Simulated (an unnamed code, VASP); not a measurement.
# TiO2 (Rutile) in two plane-wave programs

One calculation is typed for both programs; each brings its own data sets. How far apart do they land? The cell is taken from a series of runs on this material, whose earlier steps may have relaxed, scaled, displaced or heated it; both programs get it as it stands.

Method: plane waves, with VASP 6.6.1 beside it; PBEsol, in the unnamed code.

**1. The structure**

It takes space group P4_2/mnm (No. 136, tetragonal). Conventional cell: a = 4.591 Å, b = 4.591 Å, c = 2.939 Å, α = 90.00°, β = 90.00°, γ = 90.00°. Nearest to Ti lie 6 O at 1.94 to 1.98 Å. Nearest to O lie 3 Ti at 1.94 to 1.98 Å. Farther neighbours and most contacts between anions are not listed.

Coordinates:

```
Ti O
1.0
     4.59117    0.00000    0.00000
     0.00000    4.59117    0.00000
     0.00000    0.00000    2.93906
Ti O
2 4
Direct
  0.00000 0.00000 0.00000
  0.50000 0.50000 0.50000
  0.30444 0.30444 0.00000
  0.19556 0.80444 0.50000
  0.69556 0.69556 0.00000
  0.80444 0.19556 0.50000
```

**2. VASP: dielectric response, PBEsol**

The response to a field tests empty states and converges slowly with the mesh.

Lines of VASP's logs that name or quote its potential files are left out.

The input, INCAR:

```
SYSTEM = TiO2
PREC = Accurate
ENCUT = 520
EDIFF = 1E-08
NELM = 120
ISMEAR = 0
SIGMA = 0.01
LREAL = .FALSE.
ALGO = Normal
GGA = PS
NBANDS = 30
LASPH = .TRUE.
LORBIT = 11
LWAVE = .FALSE.
LCHARG = .FALSE.
ISIF = 2
LEPSILON = .TRUE.
GGA_COMPAT = .FALSE.
EFERMI = MIDGAP
KPAR = 2
```

The input, POSCAR:

```
TiO2
1.0
    4.5911712198      0.0000000000      0.0000000000
    0.0000000000      4.5911712198      0.0000000000
    0.0000000000      0.0000000000      2.9390585251
Ti O
2 4
Direct
    0.0000000000      0.0000000000      0.0000000000
    0.5000000000      0.5000000000      0.5000000000
    0.3044398916      0.3044398916      0.0000000000
    0.1955601084      0.8044398916      0.5000000000
    0.6955601084      0.6955601084      0.0000000000
    0.8044398916      0.1955601084      0.5000000000
```

The input, KPOINTS:

```
Automatic mesh
0
Gamma
5 5 8
0 0 0
```

Potentials, in the order of the species: Ti_sv and O (PBE family, release 64).

Started as:

```
$ mpirun -np 2 vasp_std
```

Numbers of over 12 decimals in the logs are rounded to 6 here.

The log of the run:

```text
[banner, memory and clock lines left out]
running    2 mpi-ranks, on    1 nodes
 distrk:  each k-point on    1 cores,    2 groups
 distr:  one band on    1 cores,    1 groups

 POSCAR found type information on POSCAR TiO
 POSCAR found :  2 types and       6 ions
|                                                                             |
|               ----> ADVICE to this user running VASP <----                  |
|                                                                             |
|     You enforced a specific xc type in the INCAR file but a different       |
|     [... a line on the potential file left out ...]
|     I HOPE YOU KNOW WHAT YOU ARE DOING!                                     |
|                                                                             |

 LDA part: xc-table for (Slater+PW92), standard interpolation
 POSCAR, INCAR and KPOINTS ok, starting setup
 FFT: planning ... GRIDC
 FFT: planning ... GRID_SOFT
 FFT: planning ... GRID
 WAVECAR not read
 entering main loop
       N       E                     dE             d eps       ncg     rms          rms(c)
DAV:   1     0.663244269295E+03    0.66324E+03   -0.24771E+04  1800   0.190E+03
DAV:   2     0.369936993598E+02   -0.62625E+03   -0.59460E+03  1928   0.554E+02
DAV:   3    -0.677850418707E+02   -0.10478E+03   -0.10198E+03  2752   0.204E+02
DAV:   4    -0.723832758050E+02   -0.45982E+01   -0.45924E+01  2468   0.435E+01
DAV:   5    -0.725709407815E+02   -0.18766E+00   -0.18762E+00  2456   0.746E+00    0.316E+01
DAV:   6    -0.566282590328E+02    0.15943E+02   -0.95216E+01  2266   0.963E+01    0.116E+01
DAV:   7    -0.563212483858E+02    0.30701E+00   -0.13785E+01  2182   0.310E+01    0.840E+00
DAV:   8    -0.563433963017E+02   -0.22148E-01   -0.41074E+00  2162   0.203E+01    0.476E+00
DAV:   9    -0.560921717097E+02    0.25122E+00   -0.14941E+00  2160   0.118E+01    0.108E+00
DAV:  10    -0.561025172639E+02   -0.10346E-01   -0.11395E-01  2232   0.261E+00    0.528E-01
DAV:  11    -0.560982575050E+02    0.42598E-02   -0.17819E-02  2192   0.970E-01    0.832E-02
DAV:  12    -0.560985010865E+02   -0.24358E-03   -0.14736E-03  2018   0.412E-01    0.170E-01
DAV:  13    -0.560982343807E+02    0.26671E-03   -0.87508E-04  2210   0.289E-01    0.313E-02
DAV:  14    -0.560982341575E+02    0.22326E-06   -0.46717E-05  2314   0.569E-02    0.998E-03
DAV:  15    -0.560982349745E+02   -0.81705E-06   -0.53171E-06  2586   0.140E-02    0.407E-03
DAV:  16    -0.560982349088E+02    0.65761E-07   -0.85408E-07  2264   0.565E-03    0.223E-03
DAV:  17    -0.560982348920E+02    0.16792E-07   -0.14342E-07  2264   0.414E-03    0.778E-04
DAV:  18    -0.560982349004E+02   -0.83974E-08   -0.51499E-08  1518   0.142E-03
   1 F= -.56098235E+02 E0= -.56098235E+02  d E =0.000000E+00
 Linear response reoptimize wavefunctions to high precision
DAV:   1    -0.560982349008E+02   -0.44838E-09   -0.34014E-09   996   0.505E-04
DAV:   2    -0.560982349008E+02   -0.20918E-10   -0.48861E-10   972   0.195E-04
 Linear response G [H, r] |phi>, progress :
  Direction:   1
       N       E                     dE             d eps       ncg     rms
RMM:   1    -0.218661300482E+03   -0.21866E+03   -0.44843E+03  2040   0.109E+03
RMM:   2    -0.181611643385E+03    0.37050E+02   -0.19962E+02  3256   0.904E+01
RMM:   3    -0.188518036001E+03   -0.69064E+01   -0.47666E+01  4283   0.300E+01
RMM:   4    -0.189600236882E+03   -0.10822E+01   -0.10849E+01  4641   0.134E+01
RMM:   5    -0.189874918677E+03   -0.27468E+00   -0.24446E+00  4720   0.635E+00
RMM:   6    -0.189974903526E+03   -0.99985E-01   -0.82283E-01  4687   0.331E+00
RMM:   7    -0.190001874590E+03   -0.26971E-01   -0.31329E-01  4734   0.177E+00
RMM:   8    -0.190012652470E+03   -0.10778E-01   -0.14416E-01  4766   0.106E+00
RMM:   9    -0.190016468900E+03   -0.38164E-02   -0.70739E-02  4783   0.644E-01
RMM:  10    -0.190017485116E+03   -0.10162E-02   -0.43561E-02  4743   0.422E-01
RMM:  11    -0.190018662704E+03   -0.11776E-02   -0.25459E-02  4731   0.282E-01
RMM:  12    -0.190019184149E+03   -0.52144E-03   -0.23043E-02  4665   0.199E-01
RMM:  13    -0.190019529498E+03   -0.34535E-03   -0.10151E-02  4608   0.141E-01
RMM:  14    -0.190019776071E+03   -0.24657E-03   -0.11286E-02  4530   0.104E-01
RMM:  15    -0.190019915476E+03   -0.13940E-03   -0.58224E-03  4460   0.766E-02
RMM:  16    -0.190020015986E+03   -0.10051E-03   -0.69303E-03  4415   0.584E-02
RMM:  17    -0.190020075949E+03   -0.59963E-04   -0.32492E-03  4359   0.446E-02
RMM:  18    -0.190020120322E+03   -0.44373E-04   -0.40603E-03  4315   0.344E-02
RMM:  19    -0.190020140926E+03   -0.20603E-04   -0.24563E-03  4246   0.269E-02
RMM:  20    -0.190020160589E+03   -0.19663E-04   -0.24777E-03  4155   0.213E-02
RMM:  21    -0.190020172376E+03   -0.11788E-04   -0.15193E-03  4086   0.171E-02
RMM:  22    -0.190020179371E+03   -0.69951E-05   -0.14592E-03  4023   0.137E-02
[...]
Linear response to external field (no local field effect), progress :
  Direction:   2
       N       E                     dE             d eps       ncg     rms          rms(c)
RMM:   1    -0.995028993969E+00   -0.99503E+00   -0.35527E+00  2918   0.128E+01
RMM:   2    -0.109080808149E+01   -0.95779E-01   -0.14900E-01  3426   0.249E+00
RMM:   3    -0.110300767061E+01   -0.12200E-01   -0.60124E-02  4119   0.847E-01
[...]
Linear response to external field, progress :
  Direction:   1
       N       E                     dE             d eps       ncg     rms          rms(c)
RMM:   1    -0.103213583594E+01   -0.10321E+01   -0.38488E+00  4306   0.128E+01
RMM:   2    -0.113624104528E+01   -0.10411E+00   -0.15558E-01  5228   0.250E+00    0.149E+00
RMM:   3    -0.111757758469E+01    0.18663E-01   -0.21776E-01  5462   0.252E+00    0.899E-01
RMM:   4    -0.112251286567E+01   -0.49353E-02   -0.42340E-02  5685   0.124E+00    0.479E-01
RMM:   5    -0.114605763656E+01   -0.23545E-01   -0.18860E-02  5795   0.843E-01    0.134E-01
RMM:   6    -0.115175468548E+01   -0.56970E-02   -0.78199E-03  6076   0.444E-01    0.712E-02
RMM:   7    -0.115333904410E+01   -0.15844E-02   -0.23379E-03  6079   0.239E-01    0.225E-02
RMM:   8    -0.115386282518E+01   -0.52378E-03   -0.80498E-04  6229   0.125E-01    0.153E-02
RMM:   9    -0.115395410787E+01   -0.91283E-04   -0.25341E-04  6436   0.652E-02    0.486E-03
RMM:  10    -0.115407531670E+01   -0.12121E-03   -0.96595E-05  6577   0.330E-02    0.396E-03
RMM:  11    -0.115417113048E+01   -0.95814E-04   -0.31955E-05  5857   0.187E-02    0.300E-03
RMM:  12    -0.115407412129E+01    0.97009E-04   -0.40298E-05  6394   0.119E-02    0.137E-03
RMM:  13    -0.115408146370E+01   -0.73424E-05   -0.96537E-06  6769   0.611E-03    0.102E-03
RMM:  14    -0.115409630611E+01   -0.14842E-04   -0.56283E-06  6602   0.332E-03    0.357E-04
RMM:  15    -0.115409620074E+01    0.10537E-06   -0.48176E-06  6956   0.173E-03    0.379E-04
RMM:  16    -0.115410100155E+01   -0.48008E-05   -0.43635E-06  6214   0.101E-03    0.164E-04
RMM:  17    -0.115410445616E+01   -0.34546E-05   -0.17053E-06  6238   0.651E-04    0.364E-05
RMM:  18    -0.115410394723E+01    0.50893E-06   -0.10197E-06  6632   0.361E-04    0.218E-05
RMM:  19    -0.115410400749E+01   -0.60256E-07   -0.11847E-06  5670   0.210E-04    0.169E-05
RMM:  20    -0.115410471108E+01   -0.70359E-06   -0.10561E-07  5198   0.141E-04    0.233E-05
RMM:  21    -0.115410418711E+01    0.52396E-06   -0.27245E-07  4455   0.106E-04    0.951E-06
 change of polarisation eV/A/(eV/A) component  1 :     2.216    -0.157    -0.268
 dielectric tensor                  component  1 :     7.473    -0.458    -0.781
 Linear response to external field, progress :
  Direction:   2
       N       E                     dE             d eps       ncg     rms          rms(c)
RMM:   1    -0.103213731824E+01   -0.10321E+01   -0.38488E+00  4306   0.128E+01
RMM:   2    -0.113624213186E+01   -0.10410E+00   -0.15559E-01  5228   0.250E+00    0.149E+00
RMM:   3    -0.111757087698E+01    0.18671E-01   -0.21760E-01  5464   0.252E+00    0.899E-01
RMM:   4    -0.112251499178E+01   -0.49441E-02   -0.42331E-02  5687   0.124E+00    0.479E-01
RMM:   5    -0.114605866163E+01   -0.23544E-01   -0.18857E-02  5795   0.843E-01    0.134E-01
RMM:   6    -0.115175644795E+01   -0.56978E-02   -0.78164E-03  6077   0.444E-01    0.711E-02
RMM:   7    -0.115334117343E+01   -0.15847E-02   -0.23388E-03  6077   0.239E-01    0.225E-02
RMM:   8    -0.115386857555E+01   -0.52740E-03   -0.83713E-04  6228   0.125E-01    0.154E-02
RMM:   9    -0.115395729638E+01   -0.88721E-04   -0.25703E-04  6432   0.653E-02    0.485E-03
RMM:  10    -0.115408470267E+01   -0.12741E-03   -0.13423E-04  6555   0.331E-02    0.387E-03
RMM:  11    -0.115414967135E+01   -0.64969E-04   -0.82320E-05  5894   0.189E-02    0.267E-03
RMM:  12    -0.115407611087E+01    0.73560E-04   -0.58504E-05  6492   0.115E-02    0.130E-03
RMM:  13    -0.115408381629E+01   -0.77054E-05   -0.30921E-05  6791   0.595E-03    0.103E-03
RMM:  14    -0.115409838254E+01   -0.14566E-04   -0.16436E-05  6552   0.327E-03    0.332E-04
RMM:  15    -0.115409811743E+01    0.26511E-06   -0.15055E-05  6945   0.173E-03    0.401E-04
RMM:  16    -0.115410180776E+01   -0.36903E-05   -0.56601E-06  6129   0.102E-03    0.197E-04
RMM:  17    -0.115410623766E+01   -0.44299E-05   -0.54425E-06  6143   0.686E-04    0.376E-05
RMM:  18    -0.115410531607E+01    0.92159E-06   -0.20721E-06  6683   0.382E-04    0.250E-05
RMM:  19    -0.115410561254E+01   -0.29647E-06   -0.23222E-06  5773   0.223E-04    0.151E-05
RMM:  20    -0.115410616625E+01   -0.55371E-06   -0.12842E-06  5350   0.147E-04    0.221E-05
RMM:  21    -0.115410572650E+01    0.43975E-06   -0.63117E-07  4322   0.109E-04    0.664E-06
 change of polarisation eV/A/(eV/A) component  2 :    -0.157     2.216    -0.265
 dielectric tensor                  component  2 :    -0.459     7.473    -0.774
 Linear response to external field, progress :
  Direction:   3
       N       E                     dE             d eps       ncg     rms          rms(c)
RMM:   1    -0.122834653905E+01   -0.12283E+01   -0.46451E+00  2924   0.134E+01
RMM:   2    -0.136905778593E+01   -0.14071E+00   -0.17875E-01  3287   0.255E+00    0.143E+00
RMM:   3    -0.136911679285E+01   -0.59007E-04   -0.78899E-02  3532   0.160E+00    0.806E-01
RMM:   4    -0.140042317174E+01   -0.31306E-01   -0.35008E-02  3513   0.126E+00    0.166E-01
RMM:   5    -0.141229987254E+01   -0.11877E-01   -0.14774E-02  3893   0.540E-01    0.554E-02
RMM:   6    -0.141384933666E+01   -0.15495E-02   -0.24711E-03  3879   0.219E-01    0.385E-02
RMM:   7    -0.141491200648E+01   -0.10627E-02   -0.50699E-04  3666   0.108E-01    0.142E-02
RMM:   8    -0.141505863325E+01   -0.14663E-03   -0.17582E-04  3966   0.512E-02    0.463E-03
RMM:   9    -0.141509683612E+01   -0.38203E-04   -0.55730E-05  3883   0.254E-02    0.451E-03
RMM:  10    -0.141515946981E+01   -0.62634E-04   -0.23168E-05  3835   0.127E-02    0.126E-03
RMM:  11    -0.141516743705E+01   -0.79672E-05   -0.39773E-06  4011   0.663E-03    0.635E-04
RMM:  12    -0.141516754643E+01   -0.10939E-06   -0.22743E-06  4086   0.339E-03    0.486E-04
RMM:  13    -0.141517972392E+01   -0.12177E-04   -0.30747E-07  3870   0.198E-03    0.183E-04
RMM:  14    -0.141517765324E+01    0.20707E-05   -0.11318E-06  3983   0.109E-03    0.733E-05
RMM:  15    -0.141517911867E+01   -0.14654E-05    0.46431E-07  4078   0.613E-04    0.166E-05
RMM:  16    -0.141518001677E+01   -0.89810E-06   -0.16153E-07  3419   0.318E-04    0.149E-05
RMM:  17    -0.141517983294E+01    0.18382E-06    0.24308E-07  3036   0.186E-04    0.129E-05
RMM:  18    -0.141518027484E+01   -0.44190E-06    0.65394E-08  2753   0.120E-04    0.561E-06
 change of polarisation eV/A/(eV/A) component  3 :    -0.442    -0.076     2.717
 dielectric tensor                  component  3 :    -1.292    -0.223     8.936
 Born effective charges drift removed
```

From OUTCAR (step 2):

```text
ion  position               nearest neighbor table
   1  0.000  0.000  0.000-   4 1.94   6 1.94   4 1.94   6 1.94   5 1.98   3 1.98
   2  0.500  0.500  0.500-   3 1.94   5 1.94   3 1.94   5 1.94   4 1.98   6 1.98
   3  0.304  0.304  0.000-   2 1.94   2 1.94   1 1.98
   4  0.196  0.804  0.500-   1 1.94   1 1.94   2 1.98
   5  0.696  0.696  0.000-   2 1.94   2 1.94   1 1.98
   6  0.804  0.196  0.500-   1 1.94   1 1.94   2 1.98

  LATTYP: Found a simple tetragonal cell.
 ALAT       =     4.5911712198
 C/A-ratio  =     0.6401544147

 Subroutine GETGRP returns: Found 16 space group operations
 (whereof  8 operations were pure point group operations)

The static configuration has the point symmetry D_2h.
 The point group associated with its full space group is D_4h.

 Found     30 irreducible k-points:

   k-points           NKPTS =     30   k-points in BZ     NKDIM =     30   number of bands    NBANDS=     30

   dimension x,y,z NGX =    36 NGY =   36 NGZ =   24
   dimension x,y,z NGXF=    72 NGYF=   72 NGZF=   48

   ENCUT  =  520.0 eV  38.22 Ry    6.18 a.u.   8.54  8.54  5.46*2*pi/ulx,y,z

   NELECT =      48.0000    total number of electrons

 k-points in reciprocal lattice and weights: Automatic mesh
   0.00000000  0.00000000  0.00000000       0.005
   0.20000000  0.00000000  0.00000000       0.020
   0.40000000  0.00000000  0.00000000       0.020
   0.20000000  0.20000000  0.00000000       0.020
   0.40000000  0.20000000  0.00000000       0.040
   0.40000000  0.40000000  0.00000000       0.020
   0.00000000  0.00000000  0.12500000       0.010
   0.20000000  0.00000000  0.12500000       0.040
   0.40000000  0.00000000  0.12500000       0.040
[...]
0.40000000  0.20000000  0.50000000       0.040
   0.40000000  0.40000000  0.50000000       0.020

 average (electrostatic) potential at core
       1 -75.8993       2 -75.8993       3 -69.2290       4 -69.2290       5 -69.2290
       6 -69.2290

  Total        0.2194694      0.2194694      0.3321163     -0.0000000      0.0000000      0.0000000
  in kB        5.6758283      5.6758283      8.5890578     -0.0000000      0.0000000      0.0000000
  external PRESSURE =       6.6469048 kB  Pullay stress =       0.0000000 kB

  energy-cutoff  :      520.00
  volume of cell :       61.95
      direct lattice vectors                 reciprocal lattice vectors
     4.591171220  0.000000000  0.000000000     0.217809346  0.000000000  0.000000000
     0.000000000  4.591171220  0.000000000     0.000000000  0.217809346  0.000000000
     0.000000000  0.000000000  2.939058525     0.000000000  0.000000000  0.340245011

 POSITION                                       TOTAL-FORCE (eV/Angst)
 -----------------------------------------------------------------------------------
      0.00000      0.00000      0.00000         0.000000      0.000000     -0.000000
      2.29559      2.29559      1.46953         0.000000      0.000000     -0.000000
      1.39774      1.39774      0.00000        -0.017693     -0.017693      0.000000
      0.89785      3.69332      1.46953         0.017693     -0.017693     -0.000000
      3.19344      3.19344      0.00000         0.017693      0.017693     -0.000000
      3.69332      0.89785      1.46953        -0.017693      0.017693     -0.000000
 -----------------------------------------------------------------------------------
    total drift:                               -0.000000      0.000000     -0.000000

 MACROSCOPIC STATIC DIELECTRIC TENSOR (including local field effects in DFT)
 ------------------------------------------------------
           7.473256     0.000000     0.000000
           0.000000     7.473256     0.000000
           0.000000     0.000000     8.935932
 ------------------------------------------------------

 PIEZOELECTRIC TENSOR (including local field effects)  for field in x, y, z        (C/m^2)
          XX          YY          ZZ          XY          YZ          ZX
  --------------------------------------------------------------------------------
  x     0.00000     0.00000     0.00000     0.00000     0.00000     0.00000
  y     0.00000     0.00000     0.00000     0.00000     0.00000     0.00000
  z     0.00000     0.00000     0.00000     0.00000     0.00000     0.00000

 BORN EFFECTIVE CHARGES (including local field effects) (in |e|, cummulative output)
 ---------------------------------------------------------------------------------
 ion    1
    1     6.29148     1.01711     0.00000
    2     1.01711     6.29148     0.00000
    3     0.00000     0.00000     7.71257
 ion    2
    1     6.29148    -1.01711     0.00000
    2    -1.01711     6.29148     0.00000
    3     0.00000     0.00000     7.71257
 ion    3
    1    -3.14574    -1.79983     0.00000
    2    -1.79983    -3.14574     0.00000
    3     0.00000     0.00000    -3.85629
 ion    4
    1    -3.14574     1.79983     0.00000
    2     1.79983    -3.14574     0.00000
    3     0.00000     0.00000    -3.85629
 ion    5
    1    -3.14574    -1.79983     0.00000
    2    -1.79983    -3.14574     0.00000
    3     0.00000     0.00000    -3.85629
 ion    6
    1    -3.14574     1.79983     0.00000
    2     1.79983    -3.14574     0.00000
    3     0.00000     0.00000    -3.85629
```

(Continued in part 2 of 2.)

[Lines on the potential files, build, host, timing and source positions are cut from VASP's logs without a mark.]

[Logs are printed without paths, hosts, clocks, repeated set-up lines and the standing remarks that a program may print on its own settings, such as how far it seeks lower states.]

[Hosts, paths, dates, database ids (printed as entryN), source tags and the programs' standing remarks are cut or masked in the printed files.]

[VASP runs that did not converge can be left out without a line of their own.]
